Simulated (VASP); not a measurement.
# CoO: the relaxed cell at several levels of theory

How much does the relaxed cell of CoO depend on the functional? The starting structure is a measured crystal structure from the Crystallography Open Database. The first relaxation on each setting starts from this cell expanded by 3 % in volume.

Program: VASP 6.6.1. Level of theory: Kohn-Sham DFT with plane waves and PAW; PBEsol, LDA, PBE, PBEsol + D3(BJ) and r2SCAN. Results are calculated unless marked as measured.

### Step 1. The structure

Symmetry: Fm-3m, No. 225, cubic system. Conventional cell: a = 4.258 Å, b = 4.258 Å, c = 4.258 Å, α = 90.00°, β = 90.00°, γ = 90.00°. Nearest to Co lie 6 O at 2.13 Å. Nearest to O lie 6 Co at 2.13 Å. Farther neighbours and most contacts between anions are not listed.

Coordinates:

```cif
data_structure
_symmetry_space_group_name_H-M 'Fm-3m'
_symmetry_Int_Tables_number 225
_cell_length_a 4.2580
_cell_length_b 4.2580
_cell_length_c 4.2580
_cell_angle_alpha 90.000
_cell_angle_beta 90.000
_cell_angle_gamma 90.000
_cell_volume 77.20
loop_
_atom_site_label
_atom_site_type_symbol
_atom_site_symmetry_multiplicity
_atom_site_Wyckoff_symbol
_atom_site_fract_x
_atom_site_fract_y
_atom_site_fract_z
_atom_site_occupancy
Co1 Co 4 a 0.00000 0.00000 0.00000 1
O1 O 4 b 0.00000 0.00000 0.50000 1
```

### Step 2. Relaxation with PBEsol

PBEsol restores the gradient expansion of exchange and is tuned for the cells of solids. This run starts from the cell of an earlier relaxation, which isn't shown and was stopped at its time limit.

Input file INCAR:

```
SYSTEM = CoO
PREC = Accurate
ENCUT = 520
EDIFF = 1E-06
NELM = 100
ISMEAR = 0
SIGMA = 0.05
LREAL = .FALSE.
ALGO = Normal
GGA = PS
NBANDS = 23
ISPIN = 2
MAGMOM = 2 -2 0 0
LASPH = .TRUE.
LMAXMIX = 4
LORBIT = 11
LWAVE = .FALSE.
LCHARG = .FALSE.
KPAR = 8
IBRION = 2
NSW = 50
ISIF = 3
EDIFFG = -0.006
```

Input file POSCAR:

```
CoO
1.0
    0.0000000000      1.9406745582      1.9406745582
    1.9406745582      0.0000000000      1.9406745582
    4.3652752119      4.3652752119     -0.4839260955
Co O
2 2
Direct
    0.0000000000      0.0000000000      0.0000000000
    0.0000000000      0.0000000000      0.5000000000
    0.5000000000      0.5000000000      0.2500000000
    0.5000000000      0.5000000000      0.7500000000
```

Input file KPOINTS:

```
Automatic mesh
0
Gamma
14 14 14
0 0 0
```

Potentials, in the order of the species: Co and O (PBE family, release 64).

Run with:

```bash
$ mpirun -np 8 vasp_std
```

Output:

```text
[banner, memory and clock lines left out]
running    8 mpi-ranks, on    1 nodes
 distrk:  each k-point on    1 cores,    8 groups
 distr:  one band on    1 cores,    1 groups

 POSCAR found type information on POSCAR CoO
 POSCAR found :  2 types and       4 ions
|                                                                             |
|           W    W    AA    RRRRR   N    N  II  N    N   GGGG   !!!           |
|           W    W   A  A   R    R  NN   N  II  NN   N  G    G  !!!           |
|           W    W  A    A  R    R  N N  N  II  N N  N  G       !!!           |
|           W WW W  AAAAAA  RRRRR   N  N N  II  N  N N  G  GGG   !            |
|           WW  WW  A    A  R   R   N   NN  II  N   NN  G    G                |
|           W    W  A    A  R    R  N    N  II  N    N   GGGG   !!!           |
|                                                                             |
|     For optimal performance we recommend to set                             |
|       NCORE = 2 up to number-of-cores-per-socket                            |
|     NCORE specifies how many cores store one orbital (NPAR=cpu/NCORE).      |
|     This setting can greatly improve the performance of VASP for DFT.       |
|     The default, NCORE=1 might be grossly inefficient on modern             |
|     multi-core architectures or massively parallel machines. Do your        |
|     Unfortunately you need to use the default for GW and RPA                |
|     calculations (for HF NCORE is supported but not extensively tested      |
|     yet).                                                                   |
|                                                                             |

|                                                                             |
|               ----> ADVICE to this user running VASP <----                  |
|                                                                             |
|     You enforced a specific xc type in the INCAR file but a different       |
|     [... a line on the potential file left out ...]
|     I HOPE YOU KNOW WHAT YOU ARE DOING!                                     |
|                                                                             |

 LDA part: xc-table for (Slater+PW92), standard interpolation
 POSCAR, INCAR and KPOINTS ok, starting setup
 FFT: planning ... GRIDC
 FFT: planning ... GRID_SOFT
 FFT: planning ... GRID
 WAVECAR not read
 entering main loop
       N       E                     dE             d eps       ncg     rms          rms(c)
DAV:   1     0.235189189402E+03    0.23519E+03   -0.14187E+04 27216   0.164E+03
DAV:   2    -0.969589733462E+01   -0.24489E+03   -0.22271E+03 27665   0.353E+02
DAV:   3    -0.325272022854E+02   -0.22831E+02   -0.21787E+02 31340   0.125E+02
DAV:   4    -0.330324877463E+02   -0.50529E+00   -0.50385E+00 30159   0.193E+01
DAV:   5    -0.330492444031E+02   -0.16757E-01   -0.16754E-01 35919   0.329E+00    0.234E+01
DAV:   6    -0.303392026392E+02    0.27100E+01   -0.29374E+01 36623   0.960E+01    0.245E+01
DAV:   7    -0.285743867392E+02    0.17648E+01   -0.15099E+01 32538   0.751E+01    0.112E+01
DAV:   8    -0.285769263118E+02   -0.25396E-02   -0.12844E+00 36281   0.130E+01    0.596E+00
DAV:   9    -0.285332163932E+02    0.43710E-01   -0.23599E-01 44773   0.117E+01    0.214E+00
DAV:  10    -0.285348343464E+02   -0.16180E-02   -0.99972E-02 35903   0.647E+00    0.691E-01
DAV:  11    -0.285316862253E+02    0.31481E-02   -0.20277E-02 40759   0.216E+00    0.124E-01
DAV:  12    -0.285319148555E+02   -0.22863E-03   -0.28772E-03 30975   0.454E-01    0.961E-02
DAV:  13    -0.285319175133E+02   -0.26578E-05   -0.24691E-04 37648   0.294E-01    0.400E-02
DAV:  14    -0.285319056273E+02    0.11886E-04   -0.31991E-05 38510   0.690E-02    0.190E-02
DAV:  15    -0.285319055505E+02    0.76828E-07   -0.11306E-05 33196   0.261E-02    0.943E-03
DAV:  16    -0.285319051660E+02    0.38455E-06   -0.58586E-07 16183   0.170E-02
   1 F= -.28531905E+02 E0= -.28529149E+02  d E =-.285319E+02  mag=     0.0000
 curvature:   0.00 expect dE= 0.000E+00 dE for cont linesearch  0.000E+00
 trial: gam= 0.00000 g(F)=  0.140E-58 g(S)=  0.220E-02 ort = 0.000E+00 (trialstep = 0.100E+01)
 search vector abs. value=  0.220E-02
 bond charge predicted
       N       E                     dE             d eps       ncg     rms          rms(c)
DAV:   1    -0.285480281776E+02   -0.16123E-01   -0.32612E-01 29048   0.729E+00    0.969E-01
DAV:   2    -0.285336041793E+02    0.14424E-01   -0.41661E-02 33550   0.314E+00    0.630E-01
DAV:   3    -0.285325954032E+02    0.10088E-02   -0.33318E-03 37761   0.997E-01    0.377E-01
DAV:   4    -0.285322118634E+02    0.38354E-03   -0.73666E-04 37660   0.515E-01    0.130E-01
DAV:   5    -0.285320608182E+02    0.15105E-03   -0.19086E-04 41477   0.180E-01    0.429E-02
DAV:   6    -0.285320488789E+02    0.11939E-04   -0.63716E-05 33796   0.169E-01    0.208E-02
DAV:   7    -0.285320486087E+02    0.27013E-06   -0.10022E-05 37817   0.409E-02    0.942E-03
DAV:   8    -0.285320484439E+02    0.16488E-06   -0.68596E-07 16006   0.172E-02
   2 F= -.28532048E+02 E0= -.28529252E+02  d E =-.143278E-03  mag=    -0.0000
 trial-energy change:   -0.000143  1 .order   -0.000088   -0.002205    0.002028
 step:   0.5402(harm=  0.5208)  dis= 0.00000  next Energy=   -28.532509 (dE=-0.604E-03)
 bond charge predicted
       N       E                     dE             d eps       ncg     rms          rms(c)
DAV:   1    -0.285358672059E+02   -0.38186E-02   -0.68527E-02 28541   0.333E+00    0.447E-01
DAV:   2    -0.285328118180E+02    0.30554E-02   -0.88402E-03 33734   0.143E+00    0.287E-01
DAV:   3    -0.285326050532E+02    0.20676E-03   -0.71027E-04 37734   0.456E-01    0.174E-01
DAV:   4    -0.285325243983E+02    0.80655E-04   -0.15267E-04 37578   0.235E-01    0.593E-02
DAV:   5    -0.285324941813E+02    0.30217E-04   -0.39744E-05 41777   0.834E-02    0.197E-02
DAV:   6    -0.285324916773E+02    0.25040E-05   -0.13523E-05 33718   0.779E-02    0.963E-03
DAV:   7    -0.285324915837E+02    0.93604E-07   -0.17066E-06 19493   0.186E-02
   3 F= -.28532492E+02 E0= -.28529714E+02  d E =-.586418E-03  mag=    -0.0000
 curvature:  -0.26 expect dE=-0.242E-05 dE for cont linesearch -0.142E-07
 trial: gam= 0.00921 g(F)=  0.945E-59 g(S)=  0.933E-05 ort =-0.110E-04 (trialstep = 0.908E+00)
 search vector abs. value=  0.931E-05
 reached required accuracy - stopping structural energy minimisation
```

It took 7.1 min on 8 MPI ranks of AMD EPYC 7R43, shared host; peak memory 3.1 GiB.

The logs omit lines about the potential files and the build; timing stands in the text.

OUTCAR, selected parts (step 2):

```text
ion  position               nearest neighbor table
   1  0.000  0.000  0.000-   4 2.07   3 2.07   4 2.07   3 2.07   4 2.07   3 2.07   2 3.10   2 3.10
                             2 3.10   2 3.10   2 3.10   2 3.10
   2  0.000  0.000  0.500-   3 2.07   4 2.07   4 2.07   3 2.07   4 2.07   3 2.07   1 3.10   1 3.10
                             1 3.10   1 3.10   1 3.10   1 3.10
   3  0.500  0.500  0.250-   1 2.07   2 2.07   2 2.07   1 2.07   2 2.07   1 2.07
   4  0.500  0.500  0.750-   2 2.07   1 2.07   2 2.07   1 2.07   2 2.07   1 2.07

  LATTYP: Found a trigonal (rhomboedric) cell.
 ALAT       =     5.5509462559
 COS(alpha) =     0.8777718102

 Subroutine GETGRP returns: Found 12 space group operations
 (whereof 12 operations were pure point group operations)

The static configuration has the point symmetry D_3d.

 Found    288 irreducible k-points:

   k-points           NKPTS =    288   k-points in BZ     NKDIM =    288   number of bands    NBANDS=     23

   dimension x,y,z NGX =    20 NGY =   20 NGZ =   48
   dimension x,y,z NGXF=    40 NGYF=   40 NGZF=   96

   ENCUT  =  520.0 eV  38.22 Ry    6.18 a.u.   5.10  5.10 11.51*2*pi/ulx,y,z

   NELECT =      30.0000    total number of electrons

 k-points in reciprocal lattice and weights: Automatic mesh
   0.00000000  0.00000000  0.00000000       0.000
   0.07142857  0.00000000 -0.00000000       0.002
   0.14285714  0.00000000  0.00000000       0.002
   0.21428571  0.00000000 -0.00000000       0.002
   0.28571429  0.00000000 -0.00000000       0.002
   0.35714286  0.00000000 -0.00000000       0.002
   0.42857143  0.00000000 -0.00000000       0.002
   0.50000000  0.00000000  0.00000000       0.001
   0.07142857  0.07142857 -0.00000000       0.002
[...]
0.00000000  0.00000000  0.50000000       0.000
   0.50000000  0.00000000  0.50000000       0.001

 average (electrostatic) potential at core
       1 -79.6655       2 -79.6655       3 -67.1751       4 -67.1751

 E-fermi :   9.1695

 spin component 1
 k-point     1 :       0.0000    0.0000    0.0000
  band No.  band energies     occupation
    ...
     12       7.0990      1.00000
     13       7.0990      1.00000
     14       8.1620      1.00000
     15       8.5339      1.00000
     16       8.5339      1.00000
     17      10.7646      0.00000
     18      10.7646      0.00000
     19      11.0301      0.00000
     20      15.9377      0.00000
     21      17.8202      0.00000
    ...

 k-point     2 :       0.0714    0.0000   -0.0000
  band No.  band energies     occupation
    ...
     12       7.2830      1.00000
     13       7.3863      1.00000
     14       8.1766      1.00000
     15       8.5391      1.00000
     16       8.6170      1.00000
     17      10.6357      0.00000
     18      10.6919      0.00000
     19      11.4046      0.00000
     20      16.2607      0.00000
     21      17.8023      0.00000
    ...

 k-point     3 :       0.1429    0.0000    0.0000
  band No.  band energies     occupation
    ...
     12       7.6241      1.00000
     13       7.7479      1.00000
     14       8.1707      1.00000
     15       8.5885      1.00000
     16       8.8441      1.00000
     17      10.4093      0.00000
     18      10.5227      0.00000
     19      12.2457      0.00000
     20      16.8167      0.00000
     21      18.0110      0.00000
    ...

 k-point     4 :       0.2143    0.0000   -0.0000
  band No.  band energies     occupation
    ...
     12       7.8726      1.00000
     13       7.9555      1.00000
     14       8.0631      1.00000
     15       8.7312      1.00000
     16       9.0874      0.98985
     17      10.3710      0.00000
     18      10.4091      0.00000
     19      13.1506      0.00000
     20      16.8203      0.00000
     21      18.9789      0.00000
    ...

 k-point     5 :       0.2857    0.0000   -0.0000
  band No.  band energies     occupation
    ...
     11       7.0522      1.00000
     12       7.8782      1.00000
     13       7.9666      1.00000
     14       8.0127      1.00000
     15       8.9060      1.00000
     16       9.2156      0.09611
     17      10.5092      0.00000
     18      10.6247      0.00000
     19      13.8420      0.00000
     20      16.5753      0.00000
    ...

 k-point     6 :       0.3571    0.0000   -0.0000
  band No.  band energies     occupation
    ...
     11       7.1946      1.00000
     12       7.7364      1.00000
     13       7.7847      1.00000
     14       8.0669      1.00000
     15       9.1573      0.63454
     16       9.3118      0.00003
     17      10.7411      0.00000
     18      10.9945      0.00000
     19      14.1236      0.00000
     20      16.3367      0.00000
    ...

  Total        0.0006547      0.0006547      0.0006547     -0.0113430      0.0113430      0.0113430
  in kB        0.0300791      0.0300791      0.0300791     -0.5211759      0.5211759      0.5211759
  external PRESSURE =       0.0300791 kB  Pullay stress =       0.0000000 kB

  energy-cutoff  :      520.00
  volume of cell :       34.87
      direct lattice vectors                 reciprocal lattice vectors
     0.000000000  1.943515822  1.943515822    -0.243725814  0.270805629  0.243725814
     1.943515822  0.000000000  1.943515822     0.270805629 -0.243725814  0.243725814
     4.372893814  4.372893814 -0.485862171     0.108323000  0.108323000 -0.108323000

 POSITION                                       TOTAL-FORCE (eV/Angst)
 -----------------------------------------------------------------------------------
      0.00000      0.00000      0.00000        -0.000000     -0.000000     -0.000000
      2.18645      2.18645     -0.24293        -0.000000      0.000000     -0.000000
      2.06498      2.06498      1.82205        -0.000000     -0.000000      0.000000
      4.25143      4.25143      1.57912         0.000000      0.000000      0.000000
 -----------------------------------------------------------------------------------
    total drift:                                0.000000      0.000000     -0.000000

  FREE ENERGIE OF THE ION-ELECTRON SYSTEM (eV)
  ---------------------------------------------------
  free  energy   TOTEN  =       -28.5324915837 eV

  energy  without entropy=      -28.5269361452  energy(sigma->0) =      -28.52971386

 reached required accuracy - stopping structural energy minimisation

 total charge
# of ion       s       p       d       tot
------------------------------------------
    1        0.331   0.430   7.236   7.997
    2        0.331   0.430   7.236   7.997
    3        1.561   3.416   0.000   4.978
    4        1.561   3.416   0.000   4.978
--------------------------------------------------
tot          3.784   7.694  14.472  25.950

 magnetization (x)
# of ion       s       p       d       tot
------------------------------------------
    1       -0.004  -0.015   2.311   2.292
    2        0.004   0.015  -2.311  -2.292
    3        0.000   0.000   0.000   0.000
    4        0.000   0.000   0.000   0.000
--------------------------------------------------
tot          0.000   0.000   0.000   0.000

[... 1 further part left out ...]
```

CONTCAR:

```
CoO
   1.00000000000000
     0.0000000000000000    1.9435158219521349    1.9435158219521349
     1.9435158219521349    0.0000000000000000    1.9435158219521349
     4.3728938144399487    4.3728938144399487   -0.4858621705356786
  Co              O
     2     2
Direct
     0.0000000000000000    0.0000000000000000    0.0000000000000000
     0.0000000000000000    0.0000000000000000    0.5000000000000000
     0.5000000000000000    0.5000000000000000    0.2500000000000000
     0.5000000000000000    0.5000000000000000    0.7500000000000000
```

The PAW data sets were made with PBE, which is usual practice but a small mismatch for other functionals. Oxides and halides of Co are often magnetic insulators, and a metal at this level, without U or exact exchange, may be an artefact. The run keeps the 12 symmetry operations of its start, so it cannot find a distortion of lower symmetry.

With PBEsol the relaxed cell holds 8.718 Å³ an atom, -9.66 % against the measured cell.

### Step 3. Relaxation with LDA

LDA, the lowest rung, knows the local density alone. This run starts from the cell of an earlier relaxation, which isn't shown; the restart sets up the plane waves anew.

INCAR, as its differences from that of step 2:

```diff
@@ -9,3 +9,3 @@
 ALGO = Normal
-GGA = PS
+GGA = CA
 NBANDS = 23
```

Input file POSCAR:

```
CoO
1.0
    0.0000000000      1.9042683114      1.9042683114
    1.9042683114      0.0000000000      1.9042683114
    4.3327775414      4.3327775414     -0.5242409185
Co O
2 2
Direct
    0.0000000000      0.0000000000      0.0000000000
    0.0000000000      0.0000000000      0.5000000000
    0.5000000000      0.5000000000      0.2500000000
    0.5000000000      0.5000000000      0.7500000000
```

KPOINTS is that of step 2.

Potentials, in the order of the species: Co and O (LDA family, release 64).

Run with:

```bash
$ mpirun -np 8 vasp_std
```

Output:

```text
[banner, memory and clock lines left out]
running    8 mpi-ranks, on    1 nodes
[...]
[... a notice as in an earlier step ...]

 LDA part: xc-table for (Slater(with rela. corr.)+CA(PZ))
 , standard interpolation
 POSCAR, INCAR and KPOINTS ok, starting setup
[...]
entering main loop
       N       E                     dE             d eps       ncg     rms          rms(c)
DAV:   1     0.233674017343E+03    0.23367E+03   -0.14178E+04 27264   0.167E+03
DAV:   2    -0.118561322687E+02   -0.24553E+03   -0.22354E+03 27602   0.356E+02
DAV:   3    -0.343412513404E+02   -0.22485E+02   -0.21397E+02 31396   0.125E+02
DAV:   4    -0.348394462316E+02   -0.49819E+00   -0.49694E+00 30265   0.193E+01
[...]
DAV:  14    -0.302017890044E+02    0.93370E-05   -0.31484E-05 39468   0.586E-02    0.192E-02
DAV:  15    -0.302017873701E+02    0.16343E-05   -0.84372E-06 39437   0.398E-02    0.628E-03
DAV:  16    -0.302017874519E+02   -0.81746E-07   -0.77529E-07 15768   0.119E-02
[...]
DAV:   5    -0.302017794576E+02    0.13099E-04   -0.16903E-05 40071   0.530E-02    0.136E-02
DAV:   6    -0.302017780949E+02    0.13627E-05   -0.45040E-06 26217   0.482E-02    0.591E-03
DAV:   7    -0.302017780167E+02    0.78158E-07   -0.12462E-06 15869   0.148E-02
   2 F= -.30201778E+02 E0= -.30199282E+02  d E =0.943513E-05  mag=    -0.0000
 trial-energy change:    0.000009  1 .order    0.000006   -0.000194    0.000205
 step:   0.4856(harm=  0.4856)  dis= 0.00000  next Energy=   -30.201835 (dE=-0.471E-04)
[...]
N       E                     dE             d eps       ncg     rms          rms(c)
DAV:   1    -0.302021679631E+02   -0.38987E-03   -0.72956E-03 30363   0.109E+00    0.145E-01
DAV:   2    -0.302018705767E+02    0.29739E-03   -0.90253E-04 34374   0.469E-01    0.960E-02
DAV:   3    -0.302018449213E+02    0.25655E-04   -0.85209E-05 36962   0.178E-01    0.588E-02
DAV:   4    -0.302018342404E+02    0.10681E-04   -0.20368E-05 37551   0.903E-02    0.200E-02
DAV:   5    -0.302018307129E+02    0.35275E-05   -0.33244E-06 27859   0.280E-02    0.634E-03
DAV:   6    -0.302018305328E+02    0.18007E-06   -0.23502E-06 18684   0.300E-02
   3 F= -.30201831E+02 E0= -.30199336E+02  d E =-.430810E-04  mag=    -0.0000
[...]
reached required accuracy - stopping structural energy minimisation
```

Elapsed: 2.6 min, on 8 MPI ranks; peak memory 3.1 GiB.

OUTCAR, selected parts (step 3):

```text
  Total       -0.0167628     -0.0167628     -0.0167628      0.0047384     -0.0047384     -0.0047384
  in kB       -0.8049400     -0.8049400     -0.8049400      0.2275330     -0.2275330     -0.2275330
  external PRESSURE =      -0.8049400 kB  Pullay stress =       0.0000000 kB

 POSITION                                       TOTAL-FORCE (eV/Angst)
 -----------------------------------------------------------------------------------
      0.00000      0.00000      0.00000        -0.000000      0.000000     -0.000000
      2.16750      2.16750     -0.26263        -0.000000      0.000000      0.000000
      2.03618      2.03618      1.77355         0.000000     -0.000000      0.000000
      4.20368      4.20368      1.51092         0.000000     -0.000000     -0.000000
 -----------------------------------------------------------------------------------
    total drift:                                0.000000      0.000000     -0.000000

  FREE ENERGIE OF THE ION-ELECTRON SYSTEM (eV)
  ---------------------------------------------------
  free  energy   TOTEN  =       -30.2018305328 eV

  energy  without entropy=      -30.1968421466  energy(sigma->0) =      -30.19933634

 magnetization (x)
# of ion       s       p       d       tot
------------------------------------------
    1       -0.005  -0.014   2.151   2.132
    2        0.005   0.014  -2.151  -2.132
    3        0.000   0.000   0.000   0.000
    4        0.000   0.000   0.000   0.000
--------------------------------------------------
tot          0.000   0.000   0.000   0.000

[... 2 parts as in an earlier step ...]

[... 2 further parts left out ...]
[key lines of the parts left out:]
E-fermi :   9.6443
```

With LDA the relaxed cell holds 8.341 Å³ an atom, -13.56 % against the measured cell. That is -4.32 % from PBEsol.

(Part 1 of 2 ends here.)

[Lines on the potential files, build, host, timing and source positions are cut from VASP's logs without a mark.]

[Logs are printed without paths, hosts, clocks, repeated set-up lines and the standing remarks that a program may print on its own settings, such as how far it seeks lower states.]

[Hosts, paths, dates, database ids (printed as entryN), source tags and the programs' standing remarks are cut or masked in the printed files.]
